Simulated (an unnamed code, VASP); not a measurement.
# NaH: VASP beside the unnamed code, part 3 of 3

One calculation is typed for both programs; each brings its own data sets and cutoff. How far apart do they land?  The cell comes out of the VASP series on this material, whose earlier steps may have relaxed, scaled or displaced it; both programs get it as it stands.

VASP 6.6.1 and the unnamed code.

So far. Step 4 (Differences): A further unnamed-code single point at VASP's end cell gives 0.33 GPa where VASP has 0.00 GPa.

**5. VASP: relaxation of cell and atoms, RPBE**

Level of this step: RPBE; plane waves and PAW (Na_pv, H) (VASP).

The relaxed volume is the usual yardstick between codes: its relative difference is about their pressure difference at one cell divided by the bulk modulus. The cell compared in this pair holds 29.93 Å³, against 27.06 Å³ for the pair before.

File INCAR:

```
SYSTEM = NaH
PREC = Accurate
ENCUT = 450
EDIFF = 1E-06
NELM = 100
ISMEAR = 0
SIGMA = 0.03
LREAL = .FALSE.
ALGO = Normal
GGA = RP
NBANDS = 10
LORBIT = 11
LWAVE = .FALSE.
LCHARG = .FALSE.
KPAR = 4
IBRION = 2
NSW = 50
ISIF = 3
EDIFFG = -0.006
```

File POSCAR:

```
NaH
1.0
    0.0000000000      2.4641599871      2.4641599871
    2.4641599871      0.0000000000      2.4641599871
    2.4641599871      2.4641599871      0.0000000000
Na H
1 1
Direct
    0.0000000000      0.0000000000      0.0000000000
    0.5000000000      0.5000000000      0.5000000000
```

File KPOINTS:

```
Automatic mesh
0
Gamma
8 8 8
0 0 0
```

The projector-augmented-wave data sets are Na_pv and H (PBE family, release 64).

Run with:

```console
mpirun -np 4 vasp_std
```

Numbers of over 12 decimals in the logs are rounded to 6 here.

Output:

```text
[banner, memory and clock lines left out]
running    4 mpi-ranks, on    1 nodes
[...]
[... a notice as in an earlier step ...]

 LDA part: xc-table for (Slater+PW92), standard interpolation
 POSCAR, INCAR and KPOINTS ok, starting setup
[...]
entering main loop
       N       E                     dE             d eps       ncg     rms          rms(c)
DAV:   1     0.276962589870E+02    0.27696E+02   -0.44111E+03   580   0.742E+02
DAV:   2    -0.451631446553E+01   -0.32213E+02   -0.31899E+02   596   0.167E+02
DAV:   3    -0.542784420974E+01   -0.91153E+00   -0.91050E+00   694   0.300E+01
DAV:   4    -0.543417805006E+01   -0.63338E-02   -0.63329E-02   684   0.245E+00
[...]
DAV:  10    -0.498473271390E+01   -0.32008E-05   -0.64391E-05   652   0.637E-02    0.663E-03
DAV:  11    -0.498474741817E+01   -0.14704E-04   -0.38247E-05   628   0.277E-02    0.430E-03
DAV:  12    -0.498474725039E+01    0.16778E-06   -0.10398E-06   634   0.714E-03
   1 F= -.49847473E+01 E0= -.49847473E+01  d E =-.498475E+01
[... from here on, the cycles between the ionic steps are left out ...]
   2 F= -.49849060E+01 E0= -.49849060E+01  d E =-.158744E-03
   3 F= -.49849701E+01 E0= -.49849701E+01  d E =-.222833E-03
   4 F= -.49850469E+01 E0= -.49850469E+01  d E =-.299620E-03
[...]
reached required accuracy - stopping structural energy minimisation
```

OUTCAR, selected parts (step 5):

```text
  Total       -0.0035853     -0.0035853     -0.0035853      0.0000000      0.0000000     -0.0000000
  in kB       -0.1938318     -0.1938318     -0.1938318      0.0000000      0.0000000     -0.0000000
  external PRESSURE =      -0.1938318 kB  Pullay stress =       0.0000000 kB

 POSITION                                       TOTAL-FORCE (eV/Angst)
 -----------------------------------------------------------------------------------
      0.00000      0.00000      0.00000        -0.000000      0.000000      0.000000
      2.45619      2.45619      2.45619         0.000000     -0.000000      0.000000
 -----------------------------------------------------------------------------------
    total drift:                                0.000000     -0.000000     -0.000000

  FREE ENERGIE OF THE ION-ELECTRON SYSTEM (eV)
  ---------------------------------------------------
  free  energy   TOTEN  =        -4.9850468702 eV

  energy  without entropy=       -4.9850468702  energy(sigma->0) =       -4.98504687

[... 2 parts as in an earlier step ...]

[... 2 further parts left out ...]
[key lines of the parts left out:]
E-fermi :  -1.0160
```

**6. The unnamed code: relaxation of cell and atoms, RPBE**

The same cell, functional, mesh and smearing now go to the unnamed code, which takes its cutoff from its data sets.

File input.yaml:

```yaml
crystal:
  lattice:
    - [0.0, 2.4641599871, 2.4641599871]
    - [2.4641599871, 0.0, 2.4641599871]
    - [2.4641599871, 2.4641599871, 0.0]
  atoms:
    - { symbol: Na, position: [0.0, 0.0, 0.0] }
    - { symbol: H, position: [0.5, 0.5, 0.5] }
hamiltonian:
  xc: rpbe
  pseudopotentials: { kind: paw }
kpoints:
  mp_grid: { grid: [8, 8, 8] }
scf:
  occupations: { method: gaussian, width: 0.03 }
relax:
  f_tol: 0.01
  max_steps: 60
  cell: { stress_tol: 0.05 }
output:
  forces: true
  stress: true
```

Run with:

```console
dft run input.yaml --threads 4 --pin off --max-ram 9216MiB --backend cpu --events-out ev --progress --plain --runs-dir out
```

Output:

```text
[...]
Crystal: 2 atoms, lattice volume = 29.925 Å³
Basis set: ecut = 420 eV, 561 PW (Γ), exchange–correlation on 48×48×48 points (8 copies of the dense FFT grid, shifted against one another)
Bands: 9, of which v1, the nominal top of the filled ones, is band 5 counted from 1 (4 counted from 0)
Symmetry: 48 space group operations
[...]
k-points: 29 of 512
[...]
-0.000000      -0.021307      -0.000000
       -0.000000      -0.000000      -0.021307
  P = ⅓ Tr σ = -0.0213 GPa (-0.213 kbar)
--- Relaxed structure (1 steps of the walk, 1 accepted, 1 SCFs on fresh bases) ---
[...]
cell:  # Å, volume = 29.9252 Å³
    - [0.0, 2.4641599871, 2.4641599871]
    - [2.4641599871, 0.0, 2.4641599871]
    - [2.4641599871, 2.4641599871, 0.0]
  atoms:
    - { symbol: Na, position: [0.0, 0.0, 0.0] }
    - { symbol: H, position: [0.500000, 0.500000, 0.500000] }
[key lines of the parts left out:]
SCF converged after 4 iterations
Free energy (F): -1505.437790 eV
Fermi energy:    2.562358 eV
```

Elapsed: 0.54 s, on 4 threads of Arm Neoverse V1, shared host; peak memory 0.26 GiB.

**7. Side by side**

What differs besides the data sets and the points named for the pairs above, as far as they apply: the cutoff is 420 eV in the unnamed code and 450 eV in VASP; the unnamed code makes its cores anew for this functional, VASP keeps those of its PBE data sets; VASP leaves aspherical gradient terms in its spheres out (LASPH is not set), the unnamed code keeps them. Total energies have different zeros and are not compared.

Compared:

| quantity | unnamed code | VASP | difference |
| --- | --- | --- | --- |
| volume (Å³) | 29.93 | 29.64 | +0.98 % |
| edge a after relaxation, in the typed setting (Å) | 3.485 | 3.474 | +0.32 % |

The walks stopped with -0.02 GPa left in the unnamed code and -0.02 GPa in VASP; each walk ends within a tolerance, so the volume difference is uncertain by about these residues over the bulk modulus, most in soft cells.

**8. What came out**

```yaml
difference_in_volume_relaxation_of_cell_and_atoms_r2scan_with_rvv10: 1.2 %
difference_in_volume_relaxation_of_cell_and_atoms_rpbe: 0.98 %
```

The difference in volume is 1.2 % (relaxation of cell and atoms, r2SCAN with rVV10), at about the 1.2 % picked in this series as the mark of a large difference, as far as the stopping tolerances let one tell. A pressure difference of 0.33 GPa at VASP's end cell goes with 1.2 % of volume, which implies a bulk modulus near 27 GPa: the cell is soft, so a small pressure moves it far. Differences of this kind measure data sets and numerical settings, not the functional's error against experiment.

[Lines on the potential files, build, host, timing and source positions are cut from VASP's logs without a mark.]

[Logs are printed without paths, hosts, clocks, repeated set-up lines and the standing remarks that a program may print on its own settings, such as how far it seeks lower states.]

[Hosts, paths, dates, database ids (printed as entryN), source tags and the programs' standing remarks are cut or masked in the printed files.]
